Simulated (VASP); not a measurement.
# GdIn3 (Pm-3m) in VASP: notebook, part 3 of 3

VASP 6.6.1. Earlier steps stand in the parts before.

### 5 Single point, LDA, collinear spin, ferromagnetic start

This run uses another cell than the first one, of 26.96 Å³/atom.

The input, INCAR:

```
ALGO     = Normal         # electronic algorithm
EDIFF    = 1E-6           # SCF threshold, eV
ENCUT    = 520            # plane-wave cutoff, eV
GGA      = CA             # functional
ISIF     = 2              # what is computed and relaxed
ISMEAR   = -1             # smearing method
ISPIN    = 2              # spin polarisation
LASPH    = True           # aspherical terms in the spheres
LCHARG   = False          # write CHGCAR
LMAXMIX  = 6              # l up to which the mixer works
LORBIT   = 11             # projections on sites
LREAL    = False          # projectors in reciprocal space
LWAVE    = False          # write WAVECAR
MAGMOM   = 4.9 0 0 0      # initial moments
NBANDS   = 40             # bands
NELM     = 150            # most SCF steps
PREC     = Accurate       # precision mode
SIGMA    = 0.15           # smearing width, eV
```

The input, KPOINTS:

```
k-points
0
Gamma
  5 5 5
```

The input, POSCAR:

```
GdIn3
1.0
    4.7598958851      0.0000000000      0.0000000000
    0.0000000000      4.7598958851      0.0000000000
    0.0000000000      0.0000000000      4.7598958851
Gd In
1 3
Direct
    0.0000000000      0.0000000000      0.0000000000
    0.5000000000      0.0000000000      0.5000000000
    0.0000000000      0.5000000000      0.5000000000
    0.5000000000      0.5000000000      0.0000000000
```

Potentials or basis: VASP PAW PBE potentials, release 64 (Gd, In_d).

Launch:

```console
cat potpaw_PBE.64/Gd/POTCAR potpaw_PBE.64/In_d/POTCAR > POTCAR
mpirun -np 1 vasp_std > vasp.out
```

OUTCAR:

```text
EDIFF = 1E-6
   ENCUT = 520
   GGA = CA
   ISIF = 2
   ISMEAR = -1
   ISPIN = 2
   LASPH = True
   LORBIT = 11
   LREAL = False
   NELM = 150
   PREC = Accurate

 ion  position               nearest neighbor table
   1  0.000  0.000  0.000-   2 3.37   3 3.37   4 3.37   2 3.37   3 3.37   3 3.37   4 3.37   3 3.37
                             2 3.37   4 3.37   2 3.37   4 3.37
   2  0.500  0.000  0.500-   1 3.37   3 3.37   4 3.37   1 3.37   4 3.37   3 3.37   4 3.37   4 3.37
                             1 3.37   3 3.37   1 3.37   3 3.37
   3  0.000  0.500  0.500-   1 3.37   2 3.37   4 3.37   1 3.37   4 3.37   1 3.37   2 3.37   1 3.37
                             2 3.37   4 3.37   4 3.37   2 3.37
   4  0.500  0.500  0.000-   1 3.37   2 3.37   3 3.37   2 3.37   3 3.37   1 3.37   2 3.37   2 3.37
                             1 3.37   3 3.37   3 3.37   1 3.37

  LATTYP: Found a simple cubic cell.
 ALAT       =     4.7598958851

  Lattice vectors:

 A1 = (   4.7598958851,   0.0000000000,   0.0000000000)
 A2 = (   0.0000000000,   4.7598958851,   0.0000000000)
 A3 = (   0.0000000000,   0.0000000000,   4.7598958851)

Analysis of symmetry for initial positions (statically):
=====================================================================
 Subroutine PRICEL returns:
 Original cell was already a primitive cell.

 Routine SETGRP: Setting up the symmetry group for a
 simple cubic supercell.

 Subroutine GETGRP returns: Found 48 space group operations
 (whereof 48 operations were pure point group operations)
 out of a pool of 48 trial point group operations.

The static configuration has the point symmetry O_h .

Analysis of symmetry for dynamics (positions and initial velocities):
=====================================================================
 Subroutine PRICEL returns:
 Original cell was already a primitive cell.

 Routine SETGRP: Setting up the symmetry group for a
 simple cubic supercell.

 Subroutine GETGRP returns: Found 48 space group operations
 (whereof 48 operations were pure point group operations)
 out of a pool of 48 trial point group operations.
[... 156 lines left out ...]
 fundamental gap:      0.0417509200
 Fermi energy:         5.9225381649

 spin component 1

 k-point     1 :       0.0000    0.0000    0.0000
  band No.  band energies     occupation
      1     -38.6617      1.00000
      2     -16.2838      1.00000
      3     -16.2838      1.00000
      4     -16.2838      1.00000
      5      -8.4316      1.00000
      6      -8.4316      1.00000
[... 419 lines left out ...]
     39      10.2701      0.00000
     40      13.0146      0.00000
 Fermi energy:         5.9225381649

 spin component 2

 k-point     1 :       0.0000    0.0000    0.0000
  band No.  band energies     occupation
      1     -35.8508      1.00000
      2     -14.2305      1.00000
      3     -14.2305      1.00000
      4     -14.2305      1.00000
      5      -8.4341      1.00000
      6      -8.4341      1.00000
[... 419 lines left out ...]
     39      11.0049      0.00000
     40      13.0831      0.00000

------------------------ aborting loop because EDIFF is reached ----------------------------------------

  FORCE on cell =-STRESS in cart. coord.  units (eV):
  Direction    XX          YY          ZZ          XY          YZ          ZX
  --------------------------------------------------------------------------------------
  -------------------------------------------------------------------------------------
  Total       -4.4953865     -4.4953865     -4.4953865      0.0000000      0.0000000     -0.0000000
  in kB      -66.7859728    -66.7859728    -66.7859728      0.0000000      0.0000000     -0.0000000
  external PRESSURE =     -66.7859728 kB  Pullay stress =       0.0000000 kB

 VOLUME and BASIS-vectors are now :
 -----------------------------------------------------------------------------
  energy-cutoff  :      520.00
  volume of cell :      107.84
      direct lattice vectors                 reciprocal lattice vectors
     4.759895885  0.000000000  0.000000000     0.210088629  0.000000000  0.000000000
     0.000000000  4.759895885  0.000000000     0.000000000  0.210088629  0.000000000
     0.000000000  0.000000000  4.759895885     0.000000000  0.000000000  0.210088629

 POSITION                                       TOTAL-FORCE (eV/Angst)
 -----------------------------------------------------------------------------------
      0.00000      0.00000      0.00000         0.000000      0.000000      0.000000
      2.37995      0.00000      2.37995         0.000000      0.000000      0.000000
      0.00000      2.37995      2.37995         0.000000      0.000000      0.000000
      2.37995      2.37995      0.00000         0.000000      0.000000      0.000000
 -----------------------------------------------------------------------------------
    total drift:                                0.000000      0.000000      0.000000

  FREE ENERGIE OF THE ION-ELECTRON SYSTEM (eV)
  ---------------------------------------------------
  free  energy   TOTEN  =       -23.3359382995 eV

  energy  without entropy=      -23.0782430858  energy(sigma->0) =      -23.20709069

 total charge

# of ion       s       p       d       f       tot
--------------------------------------------------
    1        2.018   5.552   0.516   7.103  15.189
    2        0.949   0.606   9.843   0.000  11.398
    3        0.949   0.606   9.843   0.000  11.398
    4        0.949   0.606   9.843   0.000  11.398
--------------------------------------------------
tot          4.865   7.370  30.045   7.103  49.383

 magnetization (x)

# of ion       s       p       d       f       tot
--------------------------------------------------
    1       -0.001  -0.059   0.090   6.675   6.704
    2       -0.008  -0.002   0.001   0.000  -0.009
    3       -0.008  -0.002   0.001   0.000  -0.009
    4       -0.008  -0.002   0.001   0.000  -0.009
--------------------------------------------------
tot         -0.024  -0.064   0.092   6.675   6.679
```

Wall time 71 s (1 thread of AMD EPYC 9R45 (Zen 5), shared host); peak memory 0.2 GiB.

What came out:

* Free energy: -23.3359 eV
* Pressure: -6.7 GPa
* Net moment: 6.93 μB per cell
* Site moments: Gd +6.70; In -0.01 μB
* Valence electrons inside the program's atomic spheres: Gd 15.19; In 11.40

Caveat: the cell stands under tension; the PAW data sets were made with another functional, which shifts forces and pressure a little; spin-orbit coupling is left out, which moves the levels of the heavy elements; semilocal functionals describe open f shells poorly, which spoils levels, moments and volumes. The state reached can hang on the start; a lower one may exist.

### 6 The runs side by side

| cell | gap on the mesh (eV) | pressure (GPa) | moment (μB) |
| --- | --- | --- | --- |
| a = 4.639 Å, 4 atoms | none | -3.9 | 6.90 |
| a = 4.680 Å, 4 atoms | none | -5.0 | 6.91 |
| a = 4.720 Å, 4 atoms | none | -5.9 | 6.92 |
| a = 4.760 Å, 4 atoms | none | -6.7 | 6.93 |

Alike in all rows: task single point; level LDA; potentials or basis VASP PAW PBE potentials, release 64 (Gd, In_d); spin collinear, ferromagnetic start; k mesh 5 × 5 × 5; cutoff (eV) 520; smearing fermi-dirac 0.15 eV.

Caveats: the cell stands under tension; the PAW data sets were made with another functional, which shifts forces and pressure a little; spin-orbit coupling is left out, which moves the levels of the heavy elements; semilocal functionals describe open f shells poorly, which spoils levels, moments and volumes.

Absolute energies hang on the potentials; compare differences alone.

The gap in the log of VASP goes by the Fermi energy; the results here count the filled bands.